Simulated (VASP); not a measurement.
# LiSi15HC16 (a cell with a defect) in VASP: further runs

LiSi15HC16 (a cell with a defect) is run at these levels: PBE, LDA; tasks: single point.

Everything below comes from runs of VASP 6.6.1. Logs are shortened: lines on timing, memory, paths and dates and some standing lists are left out, and cuts for length are marked.

## (1) The cell of the first run

The cell holds a defect, 33 atoms: a = 6.188 Å, b = 6.188 Å, c = 10.129 Å, α = 90.00°, β = 90.00°, γ = 120.00°.

## (2) Single point, PBE, collinear spin

INCAR

```
SYSTEM = LiSi15HC16
  ALGO = Normal
  EDIFF = 1E-6
  ENCUT = 650
  GGA = PE
  GGA_COMPAT = .FALSE.
  ISIF = 2
  ISMEAR = -1
  ISPIN = 2
  LASPH = .TRUE.
  LCHARG = .FALSE.
  LORBIT = 11
  LREAL = Auto
  LWAVE = .FALSE.
  MAGMOM = 0 0 0 0 0 0 0 0 0 0 0 0.01 0 0 0 0.05 0 0.25 0.03 0.04 0.01 0 0.39 0.03 0.01 0 0.01 0 0.11 0 0.32 0.03 0
  NBANDS = 90
  NELM = 200
  NUPDOWN = 2.0
  PREC = Accurate
  SIGMA = 0.01
```

KPOINTS

```
k-points
0
G
  1 1 1
  0 0 0
```

POSCAR

```
LiSi15HC16
1.0
    6.1879230256      0.0000000581      0.0000000000
   -3.0939615631      5.3588985078      0.0000000000
    0.0000000000      0.0000000000     10.1287833594
Si Li C H
15 1 16 1
Direct
    0.3410773928      0.1705185005      0.9380582575
    0.0101371603      0.0098154773      0.6925252327
    0.0022522717      0.0019189637      0.1872623692
    0.3400526358      0.6697978128      0.9375646186
    0.1781130475      0.8396846034      0.4353542041
    0.0064547661      0.5049087057      0.6883490969
    0.0023151069      0.5069725814      0.1889449173
    0.8400089642      0.1706905841      0.9382343882
    0.6616709297      0.3341358639      0.4366712552
    0.5058557781      0.0026566459      0.6881553053
    0.5048104689      0.0055810440      0.1859022570
    0.8399403259      0.6697233648      0.9379288219
    0.6572454310      0.8298633156      0.4352540386
    0.5043529304      0.5024762500      0.6854230903
    0.5068902941      0.5061205944      0.1876440264
    0.1465361154      0.3126408515      0.4379761079
    0.3432045265      0.1707797332      0.7516237723
    0.1703357533      0.3395693250      0.2317834370
   -0.0175897642     -0.0353018127      0.5083363830
    0.0058884070      0.0037605321      0.0001435363
    0.3402902970      0.6692087634      0.7505967825
    0.1720438822      0.8413145603      0.2493397228
   -0.0101788533      0.5148748986      0.5046867038
    0.0060551570      0.5045278489      0.0013098608
    0.8402851345      0.1712774288      0.7512495448
    0.6690974263      0.3380525469      0.2496956285
    0.5045184465      0.0037579601      0.5018105695
    0.5058934853      0.0037966708      0.0004286953
    0.8399081087      0.6709311475      0.7540123413
    0.6688794715      0.8391261467      0.2486205060
    0.5108742790      0.5067418616      0.5022811306
    0.5067810349      0.5044860209      0.0002588794
    0.8742192210      0.7637435905      0.5410816333
```

Potentials or basis: VASP PAW PBE potentials, release 64 (Si, Li_sv, C, H).

Started as:

```bash
cat potpaw_PBE.64/Si/POTCAR potpaw_PBE.64/Li_sv/POTCAR potpaw_PBE.64/C/POTCAR potpaw_PBE.64/H/POTCAR > POTCAR
mpirun -np 1 vasp_gam > vasp.out
```

OUTCAR:

```text
SYSTEM = LiSi15HC16
   EDIFF = 1E-6
   ENCUT = 650
   GGA = PE
   ISIF = 2
   ISMEAR = -1
   ISPIN = 2
   LASPH = .TRUE.
   LORBIT = 11
   LREAL = Auto
   NELM = 200
   NUPDOWN = 2.0
   PREC = Accurate

 ion  position               nearest neighbor table
   1  0.341  0.171  0.938-  28 1.89  17 1.89  32 1.90  20 1.90   2 3.05  11 3.07   8 3.09  12 3.09
                             4 3.09   4 3.10  10 3.10  12 3.10   8 3.10  15 3.10   3 3.11  14 3.12
   2  0.010  0.010  0.693-  25 1.87  19 1.88  17 1.88  29 1.92  14 3.05   1 3.05   8 3.06   6 3.08
                            12 3.08  10 3.09  10 3.10   6 3.11  14 3.14
   3  0.002  0.002  0.187-  18 1.86  22 1.88  30 1.89  20 1.90   7 3.06  15 3.07   8 3.08  11 3.09
                            12 3.09   5 3.10  11 3.10   1 3.11  13 3.12  15 3.12   7 3.13
   4  0.340  0.670  0.938-  32 1.89  21 1.89  28 1.90  24 1.90  15 3.09   8 3.09  10 3.09   1 3.09
                            11 3.09   6 3.09  12 3.09  12 3.09   1 3.10   8 3.10  14 3.11   7 3.12
   5  0.178  0.840  0.435-  27 1.87  19 1.88  23 1.88  22 1.88  33 2.01  13 3.00   9 3.03   7 3.07
                            11 3.07   3 3.10  10 3.11   6 3.13
   6  0.006  0.505  0.688-  23 1.87  21 1.90  25 1.90  29 1.90   2 3.08  10 3.09  14 3.09  12 3.09
                             4 3.09  14 3.10   8 3.10  10 3.10   2 3.11   5 3.13   9 3.15
   7  0.002  0.507  0.189-  18 1.85  26 1.89  22 1.89  24 1.90   3 3.06  15 3.06   5 3.07  12 3.08
                            11 3.09  11 3.10   9 3.10   8 3.11   4 3.12  15 3.12   3 3.13
   8  0.840  0.171  0.938-  20 1.89  25 1.89  28 1.90  24 1.90   2 3.06   3 3.08  11 3.09   1 3.09
                            12 3.09   4 3.09   4 3.10  12 3.10   6 3.10   1 3.10  10 3.10   7 3.11
   9  0.662  0.334  0.437-  31 1.86  27 1.89  23 1.89  26 1.89   5 3.03  14 3.07  15 3.07  13 3.08
                            11 3.09   7 3.10  10 3.11  13 3.11   6 3.15
  10  0.506  0.003  0.688-  17 1.89  27 1.89  21 1.90  25 1.90   6 3.09   2 3.09  14 3.09   4 3.09
                            13 3.10   1 3.10  14 3.10   2 3.10   8 3.10   6 3.10   5 3.11   9 3.11
  11  0.505  0.006  0.186-  28 1.88  30 1.88  26 1.90  22 1.90   1 3.07   5 3.07  13 3.08   8 3.09
                             3 3.09   7 3.09   9 3.09  15 3.09   4 3.09  15 3.10   7 3.10   3 3.10
  12  0.840  0.670  0.938-  29 1.86  24 1.89  32 1.89  20 1.90   7 3.08   2 3.08   1 3.09   8 3.09
                             6 3.09   3 3.09   4 3.09   4 3.09  15 3.10   8 3.10   1 3.10  14 3.13
  13  0.657  0.830  0.435-  31 1.86  27 1.88  30 1.89  19 1.90  33 1.92   5 3.00  15 3.05  11 3.08
                             9 3.08  14 3.08  10 3.10   9 3.11   3 3.12
  14  0.504  0.502  0.685-  31 1.86  21 1.89  17 1.90  29 1.93   2 3.05   9 3.07  13 3.08   6 3.09
                            10 3.09  10 3.10   6 3.10   4 3.11   1 3.12  12 3.13   2 3.14
  15  0.507  0.506  0.188-  18 1.86  26 1.88  30 1.89  32 1.90  13 3.05   7 3.06   3 3.07   9 3.07
                             4 3.09  11 3.09  12 3.10  11 3.10   1 3.10   3 3.12   7 3.12
  16  0.147  0.313  0.438-  19 2.00  23 2.04  31 2.06  18 2.09
  17  0.343  0.171  0.752-   2 1.88  10 1.89   1 1.89  14 1.90
  18  0.170  0.340  0.232-   7 1.85  15 1.86   3 1.86  16 2.09
  19  0.982  0.965  0.508-  33 1.13   2 1.88   5 1.88  13 1.90  16 2.00
  20  0.006  0.004  0.000-   8 1.89   3 1.90  12 1.90   1 1.90
  21  0.340  0.669  0.751-  14 1.89   4 1.89  10 1.90   6 1.90
  22  0.172  0.841  0.249-   3 1.88   5 1.88   7 1.89  11 1.90
  23  0.990  0.515  0.505-   6 1.87   5 1.88   9 1.89  16 2.04
  24  0.006  0.505  0.001-  12 1.89   8 1.90   7 1.90   4 1.90
  25  0.840  0.171  0.751-   2 1.87   8 1.89   6 1.90  10 1.90
  26  0.669  0.338  0.250-  15 1.88   7 1.89   9 1.89  11 1.90
  27  0.505  0.004  0.502-   5 1.87  13 1.88  10 1.89   9 1.89
  28  0.506  0.004  0.000-  11 1.88   1 1.89   8 1.90   4 1.90
  29  0.840  0.671  0.754-  12 1.86   6 1.90   2 1.92  14 1.93
  30  0.669  0.839  0.249-  11 1.88  15 1.89  13 1.89   3 1.89
  31  0.511  0.507  0.502-  14 1.86   9 1.86  13 1.86  16 2.06
  32  0.507  0.504  0.000-   4 1.89  12 1.89   1 1.90  15 1.90
  33  0.874  0.764  0.541-  19 1.13  13 1.92   5 2.01

  LATTYP: Found a hexagonal cell.
 ALAT       =     6.1879230256
 C/A-ratio  =     1.6368631797

  Lattice vectors:

 A1 = (   6.1879230256,   0.0000000581,   0.0000000000)
 A2 = (  -3.0939615631,   5.3588985078,   0.0000000000)
 A3 = (   0.0000000000,   0.0000000000,  10.1287833594)

Analysis of symmetry for initial positions (statically):
=====================================================================
 Subroutine PRICEL returns:
 Original cell was already a primitive cell.

 Routine SETGRP: Setting up the symmetry group for a
 hexagonal supercell.

 Subroutine GETGRP returns: Found  1 space group operations
 (whereof  1 operations were pure point group operations)
 out of a pool of 24 trial point group operations.

The static configuration has the point symmetry C_1 .

Analysis of symmetry for dynamics (positions and initial velocities):
=====================================================================
 Subroutine PRICEL returns:
 Original cell was already a primitive cell.

[... 160 lines left out ...]
   LREAL  =      T    real-space projection
   EDIFFG = 0.1E-04   stopping-criterion for IOM
   NSW    =      0    number of steps for IOM
   IBRION =     -1    ionic relax: 0-MD 1-quasi-New 2-CG
   NFREE  =      0    steps in history (QN), initial steepest desc. (CG)
   ISIF   =      2    stress and relaxation
   ISYM   =      2    0-nonsym 1-usesym 2-fastsym
   POTIM  = 0.5000    time-step for ionic-motion
   TEBEG  =    0.0;   TEEND  =   0.0 temperature during run
   PSTRESS=    0.0 pullay stress
   NELECT =     128.0000    total number of electrons
   NUPDOWN=       2.0000    fix difference up-down
   EMIN   =  10.00;   EMAX   =-10.00  energy-range for DOS
   EFERMI =   0.00;   METHOD = LEGACY
   ISMEAR =    -1;   SIGMA  =   0.01  broadening in eV -4-tet -1-fermi 0-gaus
   EFERMI_NEDOS =   21; number of points for ismear=-14 and -15
   IALGO  =     38    algorithm
   IMIX   =      4    mixing-type and parameters
     AMIX     =   0.40;   BMIX     =  1.00
     AMIX_MAG =   1.60;   BMIX_MAG =  1.00
  volume/ion in A,a.u.               =      10.18        68.68
  Fermi-wavevector in a.u.,A,eV,Ry     =   1.186913  2.242940 19.167379  1.408763
  Thomas-Fermi vector in A             =   2.323076
   LORBIT       =     11    0 simple, 1 ext, 2 COOP (PROOUT), +10 PAW based schemes
   GGA     = PE    functional components
   LHFCALC =     F    Hartree Fock is set to
   AEXX    =    0.0000 exact exchange contribution
   IVDW    =     0    specifies the selected vdW correction
   LEPSILON=     F    determine dielectric tensor
   LRPA    =     F    only Hartree local field effects (RPA)
 spin polarized calculation
  energy-cutoff  :      650.00
  volume of cell :      335.88
 maximum number of plane-waves:      6307
 NGX is ok and might be reduce to    50
   NGX = 25   NGY = 25   NGZ = 43

 number of electron     128.0000002 magnetization       1.9999960

 Free energy of the ion-electron system (eV)
  ---------------------------------------------------
  ext. energy  EPLUGINS =         0.00000000
  ---------------------------------------------------
  free energy    TOTEN  =      -217.93693828 eV

  energy without entropy =     -217.93693828  energy(sigma->0) =     -217.93693828

 E-fermi :   8.3151     XC(G=0): -11.1263

 val. band max:        8.1457799356   @ k =   0.0000   0.0000   0.0000
 cond. band min:       8.6459956538   @ k =   0.0000   0.0000   0.0000
 fundamental gap:      0.5002157182
 Fermi energy:         8.5029083326

 spin component 1

 k-point     1 :       0.0000    0.0000    0.0000
  band No.  band energies     occupation
      1     -36.2921      1.00000
      2      -7.7459      1.00000
      3      -6.7425      1.00000
      4      -6.3291      1.00000
      5      -4.8818      1.00000
      6      -4.2019      1.00000
[... 68 lines left out ...]
     75      12.4858      0.00000
     76      12.5383      0.00000
 Fermi energy:         8.3150794924

 spin component 2

 k-point     1 :       0.0000    0.0000    0.0000
  band No.  band energies     occupation
      1     -36.2538      1.00000
      2      -7.6637      1.00000
      3      -6.6541      1.00000
      4      -6.2886      1.00000
      5      -4.8317      1.00000
      6      -4.1157      1.00000
[... 68 lines left out ...]
     75      12.5147      0.00000
     76      12.5863      0.00000
 [bands above 76 left out]

------------------------ aborting loop because EDIFF is reached ----------------------------------------

  FORCE on cell =-STRESS in cart. coord.  units (eV):
  Direction    XX          YY          ZZ          XY          YZ          ZX
  --------------------------------------------------------------------------------------
  -------------------------------------------------------------------------------------
  Total       22.0734154     20.5748804     -3.2956103     -1.2860556      0.8600320     -0.1643401
  in kB      105.2937031     98.1454525    -15.7205856     -6.1346897      4.1024894     -0.7839286
  external PRESSURE =      62.5728566 kB  Pullay stress =       0.0000000 kB

 VOLUME and BASIS-vectors are now :
 -----------------------------------------------------------------------------
  energy-cutoff  :      650.00
  volume of cell :      335.88
      direct lattice vectors                 reciprocal lattice vectors
     6.187923026  0.000000058  0.000000000     0.161605112  0.093302757  0.000000000
    -3.093961563  5.358898508  0.000000000    -0.000000002  0.186605511  0.000000000
     0.000000000  0.000000000 10.128783359     0.000000000  0.000000000  0.098728541

 POSITION                                       TOTAL-FORCE (eV/Angst)
 -----------------------------------------------------------------------------------
      1.58298      0.91379      9.50139        -0.201373      0.218401      0.674260
      0.03236      0.05260      7.01444         0.013094     -0.392523      0.875743
      0.00800      0.01028      1.89674        -0.065130      0.904320      0.571930
      0.03189      3.58938      9.49639        -0.081079     -0.116085      0.685976
     -1.49580      4.49978      4.40961         0.160620     -0.655172     -0.069533
     -1.52223      2.70575      6.97214         0.108816     -0.065329      0.526109
[... 25 lines left out ...]
      1.57506      2.70349      0.00262         0.217236     -0.033728     -0.594654
      3.04661      4.09282      5.48050         0.266247      1.496270     -0.264744
 -----------------------------------------------------------------------------------
    total drift:                                0.003940      0.009762      0.013047

  FREE ENERGIE OF THE ION-ELECTRON SYSTEM (eV)
  ---------------------------------------------------
  free  energy   TOTEN  =      -217.9369382787 eV

  energy  without entropy=     -217.9369382787  energy(sigma->0) =     -217.93693828

 total charge

# of ion       s       p       d       tot
------------------------------------------
    1        0.669   0.985   0.000   1.654
    2        0.669   0.981   0.000   1.650
    3        0.664   0.991   0.000   1.655
    4        0.669   0.983   0.000   1.652
    5        0.683   0.983   0.000   1.665
    6        0.668   0.986   0.000   1.654
[... 25 lines left out ...]
   32        0.783   1.784   0.000   2.567
   33        0.597   0.077   0.000   0.674
--------------------------------------------------
tot         25.381  43.271   0.000  68.653

 magnetization (x)

# of ion       s       p       d       tot
------------------------------------------
    1       -0.000  -0.001   0.000  -0.002
    2       -0.001  -0.001   0.000  -0.002
    3       -0.002  -0.002   0.000  -0.004
    4       -0.001  -0.001   0.000  -0.002
    5       -0.002  -0.006   0.000  -0.009
    6       -0.003  -0.006   0.000  -0.009
[... 25 lines left out ...]
   32        0.001   0.022   0.000   0.023
   33       -0.001   0.000   0.000  -0.001
--------------------------------------------------
tot          0.033   1.012   0.000   1.046
```

It took 4.2 min on 1 thread of Intel Xeon (Emerald Rapids), shared host; peak memory 0.7 GiB.

What came out:

| Quantity | Value |
| --- | --- |
| Free energy | -217.9369 eV |
| Pressure | 6.3 GPa |
| Largest force | 2.623 eV/Å |
| Net moment | 2.00 μB per cell |
| Site moments | Si -0.00, -0.01, +0.01 (each value once); Li +0.03; C +0.00, +0.21, +0.06, +0.03, +0.01, +0.32, +0.09, +0.27, +0.02 (each value once); H -0.00 μB |
| Valence electrons inside the program's atomic spheres | Si 1.65, 1.66, 1.67, 1.68 (each value once); Li 2.13; C 2.58, 2.52, 2.61, 2.56, 2.57, 2.49, 2.51 (each value once); H 0.67 |

Forces in eV/Å, atoms in the order of the input:
```
Si  -0.201  0.218  0.674
Si   0.013 -0.393  0.876
Si  -0.065  0.904  0.572
Si  -0.081 -0.116  0.686
Si   0.161 -0.655 -0.070
Si   0.109 -0.065  0.526
Si   0.718 -0.397  0.420
Si  -0.027  0.181  0.644
Si   0.525 -0.187 -0.218
Si   0.144 -0.059  0.624
Si  -0.131  0.059  0.550
Si  -0.175 -0.100  0.974
Si  -0.423  0.174 -0.387
Si  -0.088 -0.008  1.007
Si  -0.908 -0.423  0.352
Li   0.105 -0.159  0.033
C   -0.300  0.117 -0.743
C    0.083 -0.066 -1.466
C   -0.136 -2.472  0.865
C    0.081 -0.148 -0.597
C   -0.180  0.017 -0.646
C    0.089 -0.158 -0.064
C   -0.724  0.849 -0.001
C   -0.087 -0.002 -0.678
C   -0.010  0.171 -0.570
C    0.113  0.060 -0.103
C   -0.094  0.112 -1.028
C    0.087  0.003 -0.524
C   -0.081  0.392 -0.899
C    0.264 -0.191  0.023
C    0.735  0.880  0.028
C    0.217 -0.034 -0.595
H    0.266  1.496 -0.265
```

Stress tensor (GPa, compression positive):
```
10.53 -0.61 -0.08
-0.61  9.81  0.41
-0.08  0.41 -1.57
```

Caveat: the k points lie up to 1.17 Å⁻¹ apart, too coarse for converged energies, forces and pressures; the total moment is fixed, so each spin has its own Fermi level and the state may be an excited one.

[end of part 1 of 2]
